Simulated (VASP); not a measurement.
**Lattice of LaCu2 across functionals and dispersion corrections**

Aim: relax LaCu2 at several levels and hold each cell against experiment. The levels: PBEsol, LDA, PBE, r2SCAN and PBEsol + D3(BJ). LASPH is on for some levels and off for others; the table marks which. The start is a cell from a database of measured crystal structures.

Calculated with VASP 6.6.1; PBEsol; plane waves and PAW (La, Cu), in the first sound run; inputs show where later runs differ.

Report form: the programs' logs are mostly left out.

## (1) The structure

Before any relaxation, the start is as follows. It takes space group P6/mmm (No. 191, hexagonal). The conventional cell has a = 4.345 Å, b = 4.345 Å, c = 3.819 Å, α = 90.00°, β = 90.00°, γ = 120.00°. La has 12 Cu at 3.15 Å nearest. Cu has 3 Cu at 2.51 Å and 6 La at 3.15 Å nearest. Farther neighbours are not listed.

Coordinates:

```xyz
3
Lattice="4.3450 0.0000 0.0000 -2.1725 3.7629 0.0000 0.0000 0.0000 3.8190" Properties=species:S:1:pos:R:3 pbc="T T T"
La    0.0000    0.0000    0.0000
Cu    0.0000    2.5086    1.9095
Cu    2.1725    1.2543    1.9095
```

## (2) Relaxation with PBEsol

Properties are meant for the cell that this level of theory prefers, so cell and atoms are relaxed first (ISIF = 3) until forces and stress are small; EDIFFG sets the threshold. PBEsol restores the gradient expansion of exchange and is tuned for the cells of solids.

INCAR

```
SYSTEM = LaCu2
PREC = Accurate
ENCUT = 520
EDIFF = 1E-06
NELM = 100
ISMEAR = -1
SIGMA = 0.05
LREAL = .FALSE.
ALGO = Normal
GGA = PS
NBANDS = 22
LORBIT = 11
LWAVE = .FALSE.
LCHARG = .FALSE.
KPAR = 2
IBRION = 2
NSW = 60
ISIF = 3
EDIFFG = -0.01
```

POSCAR

```
LaCu2
1.0
    4.3450000000      0.0000000000      0.0000000000
   -2.1725000000      3.7628803794      0.0000000000
    0.0000000000      0.0000000000      3.8190000000
La Cu
1 2
Direct
    0.0000000000      0.0000000000      0.0000000000
    0.3333333333      0.6666666667      0.5000000000
    0.6666666667      0.3333333333      0.5000000000
```

KPOINTS

```
Automatic mesh
0
Gamma
6 6 6
0 0 0
```

PAW data sets: La and Cu (PBE family, release 64).

Run with:

```sh
> mpirun -np 2 vasp_std
```

Wall time 1.7 min (2 MPI ranks of Intel Xeon Platinum 8488C (Sapphire Rapids), shared host); peak memory 0.41 GiB; 3.4 min of CPU time.

This run has no spin polarisation. Its electron count is odd, so without a moment it is a metal by construction. The k-mesh is coarse for a metal. The PAW data sets were made with PBE, which is usual practice but a small mismatch for other functionals. The run keeps the 24 symmetry operations of its start, so it cannot find a distortion of lower symmetry.

Step by step:

```csv
step,energy less that of the first step (eV),largest force (eV/Å),pressure (GPa),volume (Å³)
1,0.0000,0.0000,-3.42,62.44
2,-0.0263,0.0000,1.58,58.51
3,-0.0314,0.0000,-0.01,59.61
4,-0.0314,0.0000,-0.12,59.67
5,-0.0315,0.0000,-0.06,59.64
6,-0.0316,0.0000,0.01,59.60
```

```csv
"conventional cell, symmetrised",before,after,change
a (Å),4.345,4.282,-1.4 %
b (Å),4.345,4.282,-1.4 %
c (Å),3.819,3.753,-1.7 %
volume (Å³/atom),20.81,19.87,-4.6 %
```

The relaxed structure:

```cif
data_structure
_symmetry_space_group_name_H-M 'P 1'
_symmetry_Int_Tables_number 1
_cell_length_a 4.2821
_cell_length_b 4.2821
_cell_length_c 3.7528
_cell_angle_alpha 90.000
_cell_angle_beta 90.000
_cell_angle_gamma 120.000
_cell_volume 59.60
loop_
_atom_site_label
_atom_site_type_symbol
_atom_site_fract_x
_atom_site_fract_y
_atom_site_fract_z
_atom_site_occupancy
La1 La 0.00000 0.00000 0.00000 1
Cu2 Cu 0.33333 0.66667 0.50000 1
Cu3 Cu 0.66667 0.33333 0.50000 1
```

Numbers from this step:

```
electrons                       : 33
bands                           : 22
irreducible k-points            : 28
symmetry operations             : 24
free energy (TOTEN)             : -14.49 eV
energy at zero smearing         : -14.49 eV
Fermi energy                    : 7.720 eV
pressure                        : 0.01380 GPa
metallic                        : yes
SCF cycles over all ionic steps : 63
```

It ends with forces that vanish by symmetry and a pressure of 0.01 GPa. The volume lies -4.6 % from that of the database's start, which holds the thermal and zero-point expansion of its experiment. The conventional cell has a = 4.282 and c = 3.753 Å.

## (3) Relaxation with LDA

This step: LDA; plane waves and PAW (La, Cu) (VASP 6.6.1).

LDA, the lowest rung, knows the local density alone.

Edit INCAR of step 2 so:

```diff
@@ -9,3 +9,3 @@
 ALGO = Normal
-GGA = PS
+GGA = CA
 NBANDS = 22
```

POSCAR is that of step 2.

KPOINTS is that of step 2.

Run with:

```sh
> mpirun -np 2 vasp_std
```

Run time: 2.1 min. Hardware: 2 MPI ranks; peak memory 0.38 GiB.

The PAW data sets were made with PBE, though LDA sets exist; this is a small mismatch.

Relaxation path:

```csv
step,energy less that of the first step (eV),largest force (eV/Å),pressure (GPa),volume (Å³)
1,0.0000,0.0000,-5.59,62.44
2,-0.0853,0.0000,2.47,56.11
3,-0.0971,0.0000,0.12,57.55
4,-0.0971,0.0000,-0.15,57.66
5,-0.0973,0.0000,0.03,57.63
6,-0.0974,0.0000,0.04,57.60
```

```csv
"conventional cell, symmetrised",before,after,change
a (Å),4.345,4.226,-2.7 %
b (Å),4.345,4.226,-2.7 %
c (Å),3.819,3.724,-2.5 %
volume (Å³/atom),20.81,19.20,-7.8 %
```

The relaxed structure:

```xyz
3
Lattice="4.2259 0.0000 0.0000 -2.1130 3.6598 0.0000 0.0000 0.0000 3.7241" Properties=species:S:1:pos:R:3 pbc="T T T"
La    0.0000    0.0000    0.0000
Cu    0.0000    2.4399    1.8620
Cu    2.1130    1.2199    1.8620
```

This step gave:

```yaml
free_energy_toten: -15.56 eV
energy_at_zero_smearing: -15.55 eV
fermi_energy: 7.940 eV
pressure: 0.03803 GPa
scf_cycles_over_all_ionic_steps: 70
```

It ends at 19.20 Å³/atom, -7.8 % from the start, with 0.04 GPa left. The conventional cell has a = 4.226 and c = 3.724 Å.

## (4) Relaxation with PBE

This step: PBE; plane waves and PAW (La, Cu) (VASP 6.6.1).

PBE, the usual starting point, adds the gradient of the density.

Edit INCAR of step 3 so:

```diff
@@ -9,3 +9,3 @@
 ALGO = Normal
-GGA = CA
+GGA = PE
 NBANDS = 22
```

POSCAR is that of step 3.

KPOINTS is that of step 3.

Run with:

```sh
> mpirun -np 2 vasp_std
```

Elapsed: 68 s, on 2 MPI ranks; peak memory 0.4 GiB; 2.2 min of CPU time.

Step by step:

```csv
step,energy less that of the first step (eV),largest force (eV/Å),pressure (GPa),volume (Å³)
1,0.0000,0.0000,0.64,62.44
2,-0.0009,0.0000,-0.34,63.20
3,-0.0011,0.0000,0.02,62.97
```

```csv
"conventional cell, symmetrised",before,after,change
a (Å),4.345,4.358,+0.3 %
b (Å),4.345,4.358,+0.3 %
c (Å),3.819,3.828,+0.2 %
volume (Å³/atom),20.81,20.99,+0.9 %
```

The relaxed structure:

```
La Cu
1.0
     4.35845    0.00000    0.00000
    -2.17923    3.77453    0.00000
     0.00000    0.00000    3.82787
La Cu
1 2
Direct
  0.00000 0.00000 0.00000
  0.33333 0.66667 0.50000
  0.66667 0.33333 0.50000
```

It ends at 20.99 Å³/atom, +0.9 % from the start, with 0.02 GPa left. The conventional cell has a = 4.358 and c = 3.828 Å.

## (5) Relaxation with r2SCAN

This step: r2SCAN; plane waves and PAW (La, Cu) (VASP 6.6.1).

r2SCAN adds the kinetic-energy density, costs more than a GGA and is run with LASPH.

Edit INCAR of step 4 so:

```diff
@@ -9,3 +9,4 @@
 ALGO = Normal
-GGA = PE
+METAGGA = R2SCAN
+LASPH = .TRUE.
 NBANDS = 22
```

POSCAR is that of step 4.

KPOINTS is that of step 4.

Run with:

```sh
> mpirun -np 2 vasp_std
```

It took 5.4 min on 2 MPI ranks; peak memory 0.42 GiB.

Step by step:

```csv
step,energy less that of the first step (eV),largest force (eV/Å),pressure (GPa),volume (Å³)
1,0.0000,0.0000,-0.82,62.44
2,-0.0020,0.0000,0.35,61.48
3,-0.0022,0.0000,0.07,61.71
4,-0.0024,0.0000,-0.04,61.75
5,-0.0024,0.0000,0.15,61.77
6,-0.0025,0.0000,-0.08,61.81
7,-0.0025,0.0000,-0.06,61.80
```

```csv
"conventional cell, symmetrised",before,after,change
a (Å),4.345,4.318,-0.6 %
b (Å),4.345,4.318,-0.6 %
c (Å),3.819,3.827,+0.2 %
volume (Å³/atom),20.81,20.60,-1.0 %
```

The relaxed structure:

```xyz
3
Lattice="4.3183 0.0000 0.0000 -2.1591 3.7397 0.0000 0.0000 0.0000 3.8268" Properties=species:S:1:pos:R:3 pbc="T T T"
La    0.0000    0.0000    0.0000
Cu    0.0000    2.4931    1.9134
Cu    2.1591    1.2466    1.9134
```

It ends at 20.60 Å³/atom, -1.0 % from the start, with -0.06 GPa left. The conventional cell has a = 4.318 and c = 3.827 Å.

## (6) Relaxation with PBEsol + D3(BJ)

This step: PBEsol with D3(BJ); plane waves and PAW (La, Cu) (VASP 6.6.1).

A dispersion term adds the long-range attraction that semilocal functionals lack. D3 with Becke-Johnson damping keeps a finite attraction at short range.

Edit INCAR of step 5 so:

```diff
@@ -9,4 +9,4 @@
 ALGO = Normal
-METAGGA = R2SCAN
-LASPH = .TRUE.
+GGA = PS
+IVDW = 12
 NBANDS = 22
```

POSCAR is that of step 5.

KPOINTS is that of step 5.

Run with:

```sh
> mpirun -np 2 vasp_std
```

It took 2.6 min on 2 MPI ranks; peak memory 0.44 GiB; 5.1 min of CPU time.

After so large a change of volume the plane waves of the start cell no longer fit, so the final stress carries a basis-set error. Dispersion corrections of this kind ignore metallic screening and tend to overbind metals.

It ends at 18.76 Å³/atom, -9.9 % from the start, with 0.01 GPa left. The conventional cell has a = 4.226 and c = 3.639 Å. Against plain PBEsol, the dispersion term moves a by -1.3 % and c by -3.0 %.

## (7) The cells as a table

This step: relaxed cells at several levels; plane waves and PAW (VASP 6.6.1).

Derived from the runs above.

Lengths are those of the conventional cell; cost is the wall time of each run, as given at its step, times its ranks, without the set-up around it; LASPH differs between rows, which moves results and costs too. Results by level, by row:

```csv
level,volume (Å³/atom),change from the start (%),a (Å),c (Å),cost (core minutes),LASPH
PBEsol,19.87,-4.6,4.282,3.753,3.43,off
LDA,19.2,-7.8,4.226,3.724,4.13,off
PBE,20.99,0.9,4.358,3.828,2.27,off
r2SCAN,20.6,-1,4.318,3.827,10.8,on
PBEsol + D3(BJ),18.76,-9.9,4.226,3.639,5.17,off
```

## (8) What came out

| Quantity | Value |
| --- | --- |
| volume, PBEsol | 19.87 Å³/atom |
| volume, LDA | 19.20 Å³/atom |
| volume, PBE | 20.99 Å³/atom |
| volume, r2SCAN | 20.60 Å³/atom |
| volume, PBEsol + D3(BJ) | 18.76 Å³/atom |

What this shows: For LaCu2 the levels give volumes between 18.76 Å³/atom (PBEsol + D3(BJ)) and 20.99 Å³/atom (PBE), a spread of 11.9 %, while the cost of the finished runs spans a factor of 4.8. Against the volume of the start, a cell from experiment, PBE comes nearest (+0.9 %) and PBEsol + D3(BJ) lies farthest (-9.9 %); thermal expansion is in that cell alone. Within 2 % of it: PBE and r2SCAN. The costs hold the number of ionic steps as well as the price of the functional. Against the listed lengths the levels give a from -2.7 % to +0.3 % and c from -4.7 % to +0.2 %. Adding D3(BJ) to PBEsol changes the volume by -5.6 % (a by -1.3 % and c by -3.0 %). Pairwise corrections of the D and TS kind ignore the screening in a metal, so they may overbind here. Within 0.02 Å all end in space group P6/mmm; the runs can't lower the symmetry of the start. The k-sampling is coarse for a metal, so the Fermi level, pressures and the shape of the cell carry errors. LASPH is on for some levels and off for others, so differences between them are not the functional's alone. Each is a single relaxation on the plane waves of the start cell, so larger changes of volume carry a basis-set error that was not tested here. Zero-point and thermal expansion are not included.

[Lines on the potential files, build, host, timing and source positions are cut from VASP's logs without a mark.]

[Logs are printed without paths, hosts, clocks, repeated set-up lines and the standing remarks that a program may print on its own settings, such as how far it seeks lower states.]

[Hosts, paths, dates, database ids (printed as entryN), source tags and the programs' standing remarks are cut or masked in the printed files.]

[A measured line is paired with the nearest computed mode of its activity, which favours agreement.]

[In band tables of VASP the shares of atoms and orbitals are scaled to a sum of 1 inside the atoms' spheres.]
